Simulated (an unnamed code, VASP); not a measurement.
**Cross-check of Al2O3 (Corundum) between VASP and the unnamed code**

Wanted: the spread between two codes on one cell, functional and k mesh.

Main program and level: unnamed code; plane waves, with VASP 6.6.1 beside it; single point at PBEsol.

## (1) The starting structure

Symmetry: R-3c, No. 167, trigonal system. The conventional cell has a = 4.774 Å, b = 4.774 Å, c = 13.014 Å, α = 90.00°, β = 90.00°, γ = 120.00°. Al has 6 O at 1.86 to 1.97 Å nearest. Nearest to O lie 4 Al at 1.86 to 1.97 Å. Farther neighbours and most contacts between anions are not listed.

## (2) the unnamed code: single point, PBEsol

The unnamed code runs on its default PAW (the set named soft_2) files.

A single point gives forces, pressure and levels at one fixed geometry, so differences don't come from the geometry; what else differs is listed under the comparison.

File input.yaml:

```yaml
crystal:
  lattice:
    - [-4.7740184546, -2.7562808399, 4.3379423293]
    - [4.7740184546, -2.7562808399, 4.3379423293]
    - [0.0, 5.5125616797, 4.3379423293]
  atoms:
    - { symbol: Al, position: [0.8520526684, 0.8520526684, 0.8520526684] }
    - { symbol: Al, position: [0.3520526684, 0.3520526684, 0.8520526684] }
    - { symbol: Al, position: [0.3520526684, 0.8520526684, 0.3520526684] }
    - { symbol: Al, position: [0.8520526684, 0.3520526684, 0.3520526684] }
    - { symbol: Al, position: [0.6479473316, 0.6479473316, 0.6479473316] }
    - { symbol: Al, position: [0.1479473316, 0.1479473316, 0.6479473316] }
    - { symbol: Al, position: [0.1479473316, 0.6479473316, 0.1479473316] }
    - { symbol: Al, position: [0.6479473316, 0.1479473316, 0.1479473316] }
    - { symbol: Al, position: [0.1479473316, 0.1479473316, 0.1479473316] }
    - { symbol: Al, position: [0.6479473316, 0.6479473316, 0.1479473316] }
    - { symbol: Al, position: [0.6479473316, 0.1479473316, 0.6479473316] }
    - { symbol: Al, position: [0.1479473316, 0.6479473316, 0.6479473316] }
    - { symbol: Al, position: [0.3520526684, 0.3520526684, 0.3520526684] }
    - { symbol: Al, position: [0.8520526684, 0.8520526684, 0.3520526684] }
    - { symbol: Al, position: [0.8520526684, 0.3520526684, 0.8520526684] }
    - { symbol: Al, position: [0.3520526684, 0.8520526684, 0.8520526684] }
    - { symbol: O, position: [0.5970808376, 0.25, 0.4029191624] }
    - { symbol: O, position: [0.0970808377, 0.75, 0.4029191624] }
    - { symbol: O, position: [0.0970808377, 0.25, 0.9029191624] }
    - { symbol: O, position: [0.5970808377, 0.75, 0.9029191624] }
    - { symbol: O, position: [0.25, 0.4029191623, 0.5970808376] }
    - { symbol: O, position: [0.75, 0.9029191624, 0.5970808376] }
    - { symbol: O, position: [0.75, 0.4029191624, 0.0970808377] }
    - { symbol: O, position: [0.25, 0.9029191624, 0.0970808376] }
    - { symbol: O, position: [0.4029191624, 0.5970808377, 0.25] }
    - { symbol: O, position: [0.9029191624, 0.0970808377, 0.25] }
    - { symbol: O, position: [0.9029191624, 0.5970808376, 0.75] }
    - { symbol: O, position: [0.4029191624, 0.0970808377, 0.75] }
    - { symbol: O, position: [0.4029191623, 0.75, 0.5970808376] }
    - { symbol: O, position: [0.9029191624, 0.25, 0.5970808376] }
    - { symbol: O, position: [0.9029191624, 0.75, 0.0970808377] }
    - { symbol: O, position: [0.4029191624, 0.25, 0.0970808376] }
    - { symbol: O, position: [0.75, 0.5970808377, 0.4029191624] }
    - { symbol: O, position: [0.25, 0.0970808376, 0.4029191624] }
    - { symbol: O, position: [0.25, 0.5970808377, 0.9029191624] }
    - { symbol: O, position: [0.75, 0.0970808377, 0.9029191624] }
    - { symbol: O, position: [0.5970808376, 0.4029191623, 0.75] }
    - { symbol: O, position: [0.0970808376, 0.9029191623, 0.75] }
    - { symbol: O, position: [0.0970808377, 0.4029191624, 0.25] }
    - { symbol: O, position: [0.5970808377, 0.9029191624, 0.25] }
hamiltonian:
  xc: pbesol
  pseudopotentials: { kind: paw }
kpoints:
  mp_grid: { grid: [2, 2, 2] }
scf:
  occupations: { method: gaussian, width: 0.05 }
  n_extra_bands: 14
output:
  forces: true
  stress: true
  eigenvalues: true
```

Started as:

```bash
$ dft run input.yaml --threads 8 --pin off --max-ram 18432MiB --backend cpu --events-out ev --progress --plain --runs-dir out
```

Numbers of over 12 decimals in the logs are rounded to 6 here.

The program printed:

```text
scf.n_extra_bands = 14 over 96 filled bands (N_el = 192.0): the run solves 110 bands
Engine: dft, aarch64-unknown-linux-gnu
Pseudopotentials: kind: paw
Pseudopotential: Al, paw, valence charge 3, recommended cutoff 420 eV (normal), Al.paw
Pseudopotential: O, paw, valence charge 6, recommended cutoff 420 eV (normal), O.paw
Functional definition: PBEsol
  exchange = pbesol_x
  correlation = pbesol_c
Crystal: 40 atoms, lattice volume = 342.486 Å³
Basis set: ecut = 420 eV, 6681 PW (Γ), exchange–correlation on 96×96×96 points (8 copies of the dense FFT grid, shifted against one another)
Bands: 110, of which v1, the nominal top of the filled ones, is band 96 counted from 1 (95 counted from 0)
Symmetry: 48 space group operations
Space group: R-3c (ITA 167), of the structure as read, at distance tolerance 7.0e-5 Å
k-points: 4 of 8
Non-local potential: Al, projectors of the file, l = 0: 2, l = 1: 2, l = 2: 1
Non-local potential: O, projectors of the file, l = 0: 2, l = 1: 2, l = 2: 1
PAW form: soft (Blöchl's): semilocal exchange-correlation on the pseudo side does not see the compensation charge
PAW frozen core: Al, regenerated for the run's functional, and the local potential with it (the file was generated under x = pbe(κ = 0.804, μ = 0.219515), c = pbe(β = 0.066725))
PAW frozen core: O, regenerated for the run's functional, and the local potential with it (the file was generated under x = pbe(κ = 0.804, μ = 0.219515), c = pbe(β = 0.066725))
PAW one-centre angular grid: Al, 110 points (default); XC on 64 Gauss nodes
PAW one-centre angular grid: O, 110 points (default); XC on 64 Gauss nodes
Initial density: superposition of atomic densities (neutral atoms: chi_scale 0, normalization atom), corrected by the library's trained network
Initial wavefunctions: pseudopotential atomic-orbital guess
Functional: x = pbesol(κ = 0.804, μ = 0.123457), c = pbesol(β = 0.046)
SCF iter   1: F=—  HF=-21915.596139 eV  |F-HF|=—  |Δ(HF+E_count)|=         —  Δρ=1.60e-2  dr2=6.61e-1  ethr=1.77e-3  ⟨swp⟩=7.8  Hψ=2014  notcnv=0
preconditioner: auto → Resta (q_TF=auto, 2.477 Å⁻¹)  ε∞=4.1  [insulator: Δε(μ)=5.916 eV  Ē_g=15.668 eV  σ=0.050 eV  W_gap=1.00  n_scr=86 (ndim 8)  ℏωp=27.8 eV  f_vac=0.000  D(μ)=0.00/eV (n_scr^D=0)  ε∞_Penn≈4.1]
SCF iter   2: F=—  HF=-21915.390115 eV  |F-HF|=—  |Δ(HF+E_count)|=   2.06e-1  Δρ=2.06e-3  dr2=7.98e-3  ethr=3.44e-4  ⟨swp⟩=2.5  Hψ=836  notcnv=0  defer=30
SCF iter   3: F=—  HF=-21915.390235 eV  |F-HF|=—  |Δ(HF+E_count)|=   1.20e-4  Δρ=1.12e-3  dr2=2.41e-3  ethr=4.16e-6  ⟨swp⟩=2.8  Hψ=791  notcnv=0  defer=30
SCF iter   4: F=—  HF=-21915.390502 eV  |F-HF|=—  |Δ(HF+E_count)|=   2.68e-4  Δρ=1.22e-4  dr2=3.12e-5  ethr=1.26e-6  ⟨swp⟩=2.2  Hψ=719  notcnv=0  defer=30
SCF iter   5: F=—  HF=-21915.389879 eV  |F-HF|=—  |Δ(HF+E_count)|=   6.23e-4  Δρ=3.79e-5  dr2=2.26e-6  ethr=1.62e-8  ⟨swp⟩=2.0  Hψ=746  notcnv=0  defer=30
SCF iter   6: F=-21915.389879 eV  HF=-21915.389879 eV  |F-HF|=2.78e-8  |Δ(HF+E_count)|=   5.05e-8  Δρ=4.05e-6  dr2=6.14e-8  ethr=5.21e-11  ⟨swp⟩=10.8  Hψ=2526  notcnv=0
SCF 1 converged in 6 iterations: F = -21915.389879 eV  dr2 = 6.14e-8
  greatest PAW one-centre occupation: 0.857 electrons in one spin orbital (limit 2), on the O atom at site 35 (counted from 0), in its partial waves of l = 0
SCF converged after 6 iterations
Free energy (F): -21915.389879 eV
Harris-Foulkes:  -21915.389879 eV  (|F-HF|=2.78e-8)
Internal energy: -21915.389879 eV  (E = F + TS)
E sigma→0 (E₀):  -21915.389879 eV
Fermi energy:    10.555554 eV
--- Per-component energies (eV) ---
  E_band       = 232.035009
  E_kinetic    = 4712.592150
  E_local      = -7915.409427  (includes V_loc(G=0)·N_el)
  E_nonlocal   = 1306.021116
  E_hartree    = 2915.741108
  E_xc         = -2423.294478
  E_vxc        = -2770.370762  (∫ρ·V_xc dr)
  E_paw        = -10947.247769  (= ΣΔE_a)
  E_vpaw       = -932.345693  (= ΣTr[D̂ρ^β])
  E_aug_tail   = 0.060588  (compensation charges beyond the density's cutoff)
  E_ewald      = -9565.006302
  E_core_change = 1.153134  (= ΣΔE_core)
  E_smearing   = -0.000000  (= −TS)
  E_closure    = -0.000000  (closes the sum)
  Σ components = -21915.389879   (vs F -21915.389879, Δ=0.00e0)
--- Forces (eV/Å), atoms counted from 1 ---
  atom   1  Al     0.00000000    -0.00000000     0.00674266
  atom   2  Al    -0.00000000    -0.00000000     0.00674266
  atom   3  Al     0.00000000    -0.00000000     0.00674266
  atom   4  Al    -0.00000000    -0.00000000     0.00674266
  atom   5  Al    -0.00000000     0.00000000    -0.00674266
  atom   6  Al    -0.00000000     0.00000000    -0.00674266
  atom   7  Al     0.00000000     0.00000000    -0.00674266
  atom   8  Al    -0.00000000     0.00000000    -0.00674266
  atom   9  Al     0.00000000     0.00000000    -0.00674266
  atom  10  Al     0.00000000     0.00000000    -0.00674266
  atom  11  Al     0.00000000     0.00000000    -0.00674266
  atom  12  Al    -0.00000000     0.00000000    -0.00674266
  atom  13  Al     0.00000000    -0.00000000     0.00674266
  atom  14  Al     0.00000000    -0.00000000     0.00674266
  atom  15  Al    -0.00000000    -0.00000000     0.00674266
  atom  16  Al    -0.00000000    -0.00000000     0.00674266
  atom  17  O      0.00140258     0.00242933     0.00000000
  atom  18  O      0.00140258     0.00242933     0.00000000
  atom  19  O      0.00140258     0.00242933     0.00000000
  atom  20  O      0.00140258     0.00242933     0.00000000
  atom  21  O      0.00140258    -0.00242933    -0.00000000
  atom  22  O      0.00140258    -0.00242933    -0.00000000
  atom  23  O      0.00140258    -0.00242933    -0.00000000
  atom  24  O      0.00140258    -0.00242933    -0.00000000
[...]
atom  33  O     -0.00140258     0.00242933     0.00000000
  atom  34  O     -0.00140258     0.00242933     0.00000000
  atom  35  O     -0.00140258     0.00242933     0.00000000
  atom  36  O     -0.00140258     0.00242933     0.00000000
  atom  37  O      0.00280515     0.00000000     0.00000000
  atom  38  O      0.00280515     0.00000000     0.00000000
  atom  39  O      0.00280515     0.00000000     0.00000000
  atom  40  O      0.00280515     0.00000000     0.00000000
  max |Σ_I F_I| component: 1.26e-17 eV/Å
--- Stress (GPa, compression-positive) ---
       -0.030602      -0.000000       0.000000
       -0.000000      -0.030602      -0.000000
        0.000000      -0.000000       0.030378
  P = ⅓ Tr σ = -0.0103 GPa (-0.103 kbar)
--- Band table (eV) ---
  k-point 0: bands = [... 92 lower, 7.2936, 7.5024, 7.5024, 7.5405, 13.5706, 16.4546, 16.9549, 16.9549, ... 10 higher]
  k-point 1: bands = [... 92 lower, 7.2778, 7.2778, 7.3820, 7.3820, 15.0929, 15.0929, 17.1693, 17.1693, ... 10 higher]
  k-point 2: bands = [... 92 lower, 7.2349, 7.2349, 7.3767, 7.3767, 15.9158, 15.9158, 16.0795, 16.0795, ... 10 higher]
  k-point 3: bands = [... 92 lower, 7.2709, 7.2709, 7.2709, 7.2709, 16.0143, 16.0143, 16.7952, 16.7952, ... 10 higher]
```

Wall time 2.3 s (8 threads of Arm Neoverse V2, shared host); peak memory 0.99 GiB; 10 s of CPU time.

The run ends at a pressure of -0.01 GPa, with forces up to 0.0067 eV/Å.

## (3) VASP: single point, PBEsol

The same cell, functional, mesh and smearing now go to VASP, with its own data sets and cutoff.

Lines of VASP's logs that name or quote its potential files are left out.

File INCAR:

```
SYSTEM = Al2O3
PREC = Normal
ENCUT = 400
EDIFF = 1E-05
NELM = 120
ISMEAR = 0
SIGMA = 0.05
LREAL = Auto
ALGO = Fast
GGA = PS
LORBIT = 11
LWAVE = .FALSE.
LCHARG = .FALSE.
KPAR = 4
NCORE = 2
```

File POSCAR:

```
Al2O3
1.0
   -4.7740184546     -2.7562808399      4.3379423293
    4.7740184546     -2.7562808399      4.3379423293
    0.0000000000      5.5125616797      4.3379423293
Al O
16 24
Direct
    0.8520526684      0.8520526684      0.8520526684
    0.3520526684      0.3520526684      0.8520526684
    0.3520526684      0.8520526684      0.3520526684
    0.8520526684      0.3520526684      0.3520526684
    0.6479473316      0.6479473316      0.6479473316
    0.1479473316      0.1479473316      0.6479473316
    0.1479473316      0.6479473316      0.1479473316
    0.6479473316      0.1479473316      0.1479473316
    0.1479473316      0.1479473316      0.1479473316
    0.6479473316      0.6479473316      0.1479473316
    0.6479473316      0.1479473316      0.6479473316
    0.1479473316      0.6479473316      0.6479473316
    0.3520526684      0.3520526684      0.3520526684
    0.8520526684      0.8520526684      0.3520526684
    0.8520526684      0.3520526684      0.8520526684
    0.3520526684      0.8520526684      0.8520526684
    0.5970808376      0.2500000000      0.4029191624
    0.0970808377      0.7500000000      0.4029191624
    0.0970808377      0.2500000000      0.9029191624
    0.5970808377      0.7500000000      0.9029191624
    0.2500000000      0.4029191623      0.5970808376
    0.7500000000      0.9029191624      0.5970808376
    0.7500000000      0.4029191624      0.0970808377
    0.2500000000      0.9029191624      0.0970808376
    0.4029191624      0.5970808377      0.2500000000
    0.9029191624      0.0970808377      0.2500000000
    0.9029191624      0.5970808376      0.7500000000
    0.4029191624      0.0970808377      0.7500000000
    0.4029191623      0.7500000000      0.5970808376
    0.9029191624      0.2500000000      0.5970808376
    0.9029191624      0.7500000000      0.0970808377
    0.4029191624      0.2500000000      0.0970808376
    0.7500000000      0.5970808377      0.4029191624
    0.2500000000      0.0970808376      0.4029191624
    0.2500000000      0.5970808377      0.9029191624
    0.7500000000      0.0970808377      0.9029191624
    0.5970808376      0.4029191623      0.7500000000
    0.0970808376      0.9029191623      0.7500000000
    0.0970808377      0.4029191624      0.2500000000
    0.5970808377      0.9029191624      0.2500000000
```

File KPOINTS:

```
Automatic mesh
0
Gamma
2 2 2
0 0 0
```

The projector-augmented-wave data sets are Al and O (PBE family, release 64).

Started as:

```bash
$ mpirun -np 8 vasp_std
```

The program printed:

```text
[banner, memory and clock lines left out]
running    8 mpi-ranks, on    1 nodes
[...]
|                                                                             |
|               ----> ADVICE to this user running VASP <----                  |
|                                                                             |
|     You enforced a specific xc type in the INCAR file but a different       |
|     [... a line on the potential file left out ...]
|     I HOPE YOU KNOW WHAT YOU ARE DOING!                                     |
|                                                                             |

 LDA part: xc-table for (Slater+PW92), standard interpolation
 POSCAR, INCAR and KPOINTS ok, starting setup
[...]
entering main loop
       N       E                     dE             d eps       ncg     rms          rms(c)
DAV:   1     0.921185779552E+03    0.92119E+03   -0.88255E+04   944   0.127E+03
DAV:   2    -0.282455141144E+03   -0.12036E+04   -0.11753E+04  1132   0.305E+02
DAV:   3    -0.342778997717E+03   -0.60324E+02   -0.60081E+02  1104   0.754E+01
DAV:   4    -0.343471441373E+03   -0.69244E+00   -0.69039E+00  1104   0.865E+00
[...]
RMM:  14    -0.315183376257E+03   -0.58499E-04   -0.49362E-04  1108   0.557E-02    0.466E-02
RMM:  15    -0.315183347215E+03    0.29042E-04   -0.62863E-05   979   0.214E-02    0.278E-02
RMM:  16    -0.315183338466E+03    0.87489E-05   -0.47829E-05   975   0.186E-02
   1 F= -.31518334E+03 E0= -.31518334E+03  d E =-.360750E-18
```

Hardware: 8 MPI ranks of Intel Xeon Platinum 8488C (Sapphire Rapids), shared host.

From OUTCAR (step 3):

```text
  Total      -14.0360731    -14.0360731    -13.5888920      0.0000000      0.0000000      0.0000000
  in kB      -65.6619263    -65.6619263    -63.5699755      0.0000000      0.0000000      0.0000000
  external PRESSURE =     -64.9646094 kB  Pullay stress =       0.0000000 kB

 POSITION                                       TOTAL-FORCE (eV/Angst)
 -----------------------------------------------------------------------------------
      0.00000     -0.00000     11.08847        -0.000000      0.000000     -0.005648
      0.00000      2.75628      6.75052        -0.000000      0.000000     -0.005648
      2.38701     -1.37814      6.75052        -0.000000      0.000000     -0.005648
     -2.38701     -1.37814      6.75052        -0.000000      0.000000     -0.005648
      0.00000     -0.00000      8.43227        -0.000000     -0.000000      0.005648
      0.00000      2.75628      4.09433        -0.000000     -0.000000      0.005648
      2.38701     -1.37814      4.09433        -0.000000     -0.000000      0.005648
     -2.38701     -1.37814      4.09433        -0.000000     -0.000000      0.005648
      0.00000     -0.00000      1.92536        -0.000000     -0.000000      0.005648
      0.00000     -2.75628      6.26330        -0.000000     -0.000000      0.005648
     -2.38701      1.37814      6.26330        -0.000000     -0.000000      0.005648
      2.38701      1.37814      6.26330        -0.000000     -0.000000      0.005648
      0.00000     -0.00000      4.58155        -0.000000      0.000000     -0.005648
      0.00000     -2.75628      8.91949        -0.000000      0.000000     -0.005648
[...]
-----------------------------------------------------------------------------------
    total drift:                                0.000001      0.000001     -0.000005

  FREE ENERGIE OF THE ION-ELECTRON SYSTEM (eV)
  ---------------------------------------------------
  free  energy   TOTEN  =      -315.1833384660 eV

  energy  without entropy=     -315.1833384660  energy(sigma->0) =     -315.18333847

[... 3 further parts left out ...]
[key lines of the parts left out:]
E-fermi :   6.2426
```

The gap is read on the k-mesh alone, so it is an upper bound where the band edges lie off the mesh. The PAW data sets were made with PBE, which is usual practice but a small mismatch for other functionals.

## (4) Comparison

Known differences besides the PAW data sets themselves: the cutoff is 420 eV in the unnamed code and 400 eV in VASP (PREC = Normal, projectors in real space); the unnamed code makes its cores anew for this functional, VASP keeps those of its PBE data sets; VASP leaves aspherical gradient terms in its spheres out (LASPH is not set), the unnamed code keeps them. Total energies have different zeros and are not compared.

Compared:

```
              quantity  unnamed  VASP  difference
        pressure (GPa)   -0.01  -6.50       +6.49
gap on the k mesh (eV)   6.030  6.043      -0.013
```

At this near-relaxed geometry the largest component of a force difference is 12 meV/Å. The unnamed code's pressure holds a Pulay correction of 0.93 GPa; VASP's holds none.

## (5) Further runs

The difference is large enough to ask for its cause, so further runs change the set-up of one program at a time, as the table lists.

```
                                                           run  difference in pressure (GPa)
                                                      as above                           6.5
cores kept as stored, as VASP does, whose cores stay as stored                           6.8
                     unnamed's larger PAW set (cutoff 1050 eV)                           6.6
                   norm-conserving potentials (cutoff 1143 eV)                           5.6
```

Wall times of the further runs, in the table's order: the unnamed code 2 s, the unnamed code 14 s and the unnamed code 8.9 s, on 8 threads of Arm Neoverse V2, shared host.

## (6) Outcome

| Property | Result |
| --- | --- |
| difference in pressure (single point, PBEsol) | 6.5 GPa |
| r.m.s. force difference (single point, PBEsol) | 6.4 meV/Å |

**Reading.** The difference in pressure is 6.5 GPa (single point, PBEsol), beyond the 1 GPa picked in this series as the mark of a large difference. For single point, PBEsol: no further run halves the difference in pressure; only the unnamed code's side was varied, and the unnamed code's runs with other potentials lie closer to each other than to VASP, which for this quantity points to VASP's side; this was not tested here. Differences of this kind measure data sets and numerical settings, not the functional's error against experiment.

[Lines on the potential files, build, host, timing and source positions are cut from VASP's logs without a mark.]

[Logs are printed without paths, hosts, clocks, repeated set-up lines and the standing remarks that a program may print on its own settings, such as how far it seeks lower states.]

[Hosts, paths, dates, database ids (printed as entryN), source tags and the programs' standing remarks are cut or masked in the printed files.]
